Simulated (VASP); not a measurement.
# CdSe (F-43m) in VASP: single point with PBE

Aim: the single point of CdSe with PBE.

Everything below comes from runs of VASP 6.6.1. Logs are shortened: lines on timing, memory, paths and dates and some standing lists are left out, and cuts for length are marked.

**1. Starting point**

The structure is cubic, space group F-43m (No. 216). The conventional cell has a = 6.141 Å, b = 6.141 Å, c = 6.141 Å, α = 90.00°, β = 90.00°, γ = 90.00°. Cd (site symmetry -43m) is surrounded by 4 Se at 2.66 Å. Around Se (site symmetry -43m) lie 4 Cd at 2.66 Å.

Measurements of this composition are mostly on another form, of space group No. 186.

**2. Single point, PBE**

INCAR reads:

```
SYSTEM = CdSe
PREC = Accurate ; ENCUT = 520
EDIFF = 1E-6 ; ISMEAR = 0
SIGMA = 0.1 ; LREAL = .False.
LASPH = .True. ; NELM = 100
ALGO = Normal ; ISIF = 2
LWAVE = .False. ; LCHARG = .False.
GGA = PE ; NBANDS = 16
```

KPOINTS reads:

```
Automatic mesh
0
Gamma
  6 6 6
  0 0 0
```

POSCAR reads:

```
CdSe
1.0
   -3.0702712000      0.0000000000      3.0702712000
    0.0000000000      3.0702712000      3.0702712000
   -3.0702712000      3.0702712000      0.0000000000
Cd Se
1 1
Direct
    0.0000000000      0.0000000000      0.0000000000
    0.7500000000      0.7500000000      0.7500000000
```

Potentials or basis: VASP PAW PBE potentials, release 64 (Cd, Se).

Started as:

```
$ cat potpaw_PBE.64/Cd/POTCAR potpaw_PBE.64/Se/POTCAR > POTCAR
$ mpirun -np 1 vasp_std > vasp.out
```

OUTCAR:

```text
SYSTEM = CdSe
   PREC = Accurate
   ENCUT = 520
   EDIFF = 1E-6
   ISMEAR = 0
   LREAL = .False.
   LASPH = .True.
   NELM = 100
   ISIF = 2
   GGA = PE

 ion  position               nearest neighbor table
   1  0.000  0.000  0.000-   2 2.66   2 2.66   2 2.66   2 2.66
   2  0.750  0.750  0.750-   1 2.66   1 2.66   1 2.66   1 2.66

  LATTYP: Found a face centered cubic cell.
 ALAT       =     6.1405424000

  Lattice vectors:

 A1 = (  -3.0702712000,   0.0000000000,   3.0702712000)
 A2 = (   0.0000000000,   3.0702712000,   3.0702712000)
 A3 = (  -3.0702712000,   3.0702712000,   0.0000000000)

Analysis of symmetry for initial positions (statically):
=====================================================================
 Subroutine PRICEL returns:
 Original cell was already a primitive cell.

 Routine SETGRP: Setting up the symmetry group for a
 face centered cubic supercell.

 Subroutine GETGRP returns: Found 24 space group operations
 (whereof 24 operations were pure point group operations)
 out of a pool of 48 trial point group operations.

The static configuration has the point symmetry T_d .

Analysis of symmetry for dynamics (positions and initial velocities):
=====================================================================
 Subroutine PRICEL returns:
 Original cell was already a primitive cell.

 Routine SETGRP: Setting up the symmetry group for a
 face centered cubic supercell.

 Subroutine GETGRP returns: Found 24 space group operations
 (whereof 24 operations were pure point group operations)
 out of a pool of 48 trial point group operations.

The dynamic configuration has the point symmetry T_d .

 Subroutine INISYM returns: Found 24 space group operations
 (whereof 24 operations are pure point group operations),
 and found     1 'primitive' translations

----------------------------------------------------------------------------------------

                                     Primitive cell

  volume of cell :      57.8842

  direct lattice vectors                    reciprocal lattice vectors
    -3.070271200  0.000000000  3.070271200    -0.162852063 -0.162852063  0.162852063
     0.000000000  3.070271200  3.070271200     0.162852063  0.162852063  0.162852063
    -3.070271200  3.070271200  0.000000000    -0.162852063  0.162852063 -0.162852063

  length of vectors
     4.342019171  4.342019171  4.342019171     0.282068048  0.282068048  0.282068048

  position of ions in fractional coordinates (direct lattice)
[... 70 lines left out ...]
   EDIFF  = 0.1E-05   stopping-criterion for ELM
   LREAL  =      F    real-space projection
   EDIFFG = 0.1E-04   stopping-criterion for IOM
   NSW    =      0    number of steps for IOM
   IBRION =     -1    ionic relax: 0-MD 1-quasi-New 2-CG
   NFREE  =      0    steps in history (QN), initial steepest desc. (CG)
   ISIF   =      2    stress and relaxation
   ISYM   =      2    0-nonsym 1-usesym 2-fastsym
   POTIM  = 0.5000    time-step for ionic-motion
   TEBEG  =    0.0;   TEEND  =   0.0 temperature during run
   PSTRESS=    0.0 pullay stress
   NELECT =      18.0000    total number of electrons
   NUPDOWN=      -1.0000    fix difference up-down
   EMIN   =  10.00;   EMAX   =-10.00  energy-range for DOS
   EFERMI =   0.00;   METHOD = LEGACY
   ISMEAR =     0;   SIGMA  =   0.10  broadening in eV -4-tet -1-fermi 0-gaus
   EFERMI_NEDOS =   21; number of points for ismear=-14 and -15
   IALGO  =     38    algorithm
   IMIX   =      4    mixing-type and parameters
     AMIX     =   0.40;   BMIX     =  1.00
     AMIX_MAG =   1.60;   BMIX_MAG =  1.00
  volume/ion in A,a.u.               =      28.94       195.31
  Fermi-wavevector in a.u.,A,eV,Ry     =   1.109121  2.095935 16.737199  1.230149
  Thomas-Fermi vector in A             =   2.245657
   LORBIT       =      0    0 simple, 1 ext, 2 COOP (PROOUT), +10 PAW based schemes
   GGA     = PE    functional components
   LHFCALC =     F    Hartree Fock is set to
   AEXX    =    0.0000 exact exchange contribution
   IVDW    =     0    specifies the selected vdW correction
   LEPSILON=     F    determine dielectric tensor
   LRPA    =     F    only Hartree local field effects (RPA)
 non-spin polarized calculation
 Gauss-broadening in eV      SIGMA  =   0.10
  energy-cutoff  :      520.00
  volume of cell :       57.88
 maximum number of plane-waves:      1588
   NGX = 17   NGY = 17   NGZ = 17

 number of electron      18.0000008 magnetization

 Free energy of the ion-electron system (eV)
  ---------------------------------------------------
  ext. energy  EPLUGINS =         0.00000000
  ---------------------------------------------------
  free energy    TOTEN  =        -5.48654661 eV

  energy without entropy =       -5.48654611  energy(sigma->0) =       -5.48654636

 E-fermi :   1.0054     XC(G=0):  -8.7551

 val. band max:        0.7221579777   @ k =   0.0000   0.0000   0.0000
 cond. band min:       1.2697551302   @ k =   0.0000   0.0000   0.0000
 fundamental gap:      0.5475971525
 Fermi energy:         1.0054208994

 k-point     1 :       0.0000    0.0000    0.0000
  band No.  band energies     occupation
      1     -11.7143      2.00000
      2      -7.1235      2.00000
      3      -7.1235      2.00000
      4      -7.1235      2.00000
      5      -6.7794      2.00000
      6      -6.7794      2.00000
[... 281 lines left out ...]
      3      -6.9333      2.00000
      4      -6.8367      2.00000
      5      -6.7535      2.00000
      6      -6.3572      2.00000
[... 8 lines left out ...]
     15      13.4472      0.00000
     16      13.5581      0.00000

------------------------ aborting loop because EDIFF is reached ----------------------------------------

  FORCE on cell =-STRESS in cart. coord.  units (eV):
  Direction    XX          YY          ZZ          XY          YZ          ZX
  --------------------------------------------------------------------------------------
  -------------------------------------------------------------------------------------
  Total        0.5710931      0.5710931      0.5710931      0.0000000     -0.0000000     -0.0000000
  in kB       15.8072845     15.8072845     15.8072845      0.0000000     -0.0000000     -0.0000000
  external PRESSURE =      15.8072845 kB  Pullay stress =       0.0000000 kB

 VOLUME and BASIS-vectors are now :
 -----------------------------------------------------------------------------
  energy-cutoff  :      520.00
  volume of cell :       57.88
      direct lattice vectors                 reciprocal lattice vectors
    -3.070271200  0.000000000  3.070271200    -0.162852063 -0.162852063  0.162852063
     0.000000000  3.070271200  3.070271200     0.162852063  0.162852063  0.162852063
    -3.070271200  3.070271200  0.000000000    -0.162852063  0.162852063 -0.162852063

 POSITION                                       TOTAL-FORCE (eV/Angst)
 -----------------------------------------------------------------------------------
      0.00000      0.00000      0.00000         0.000000      0.000000     -0.000000
     -4.60541      4.60541      4.60541        -0.000000     -0.000000      0.000000
 -----------------------------------------------------------------------------------
    total drift:                               -0.000001      0.000001      0.000000

  FREE ENERGIE OF THE ION-ELECTRON SYSTEM (eV)
  ---------------------------------------------------
  free  energy   TOTEN  =        -5.4865466108 eV

  energy  without entropy=       -5.4865461129  energy(sigma->0) =       -5.48654636
```

stdout:

```text
POSCAR found type information on POSCAR CdSe
 POSCAR found :  2 types and       2 ions
 scaLAPACK will be used
 LDA part: xc-table for (Slater+PW92), standard interpolation
 POSCAR, INCAR and KPOINTS ok, starting setup
 FFT: planning ... GRIDC
 FFT: planning ... GRID_SOFT
 FFT: planning ... GRID
 WAVECAR not read
 entering main loop
```

It took 6.3 s on 1 thread of Intel Xeon 6975P-C (Granite Rapids), shared host; peak memory 0.18 GiB.

Results:

- Free energy: -5.4865 eV
- Pressure: 1.6 GPa
- Band gap on the k mesh: 0.55 eV, direct
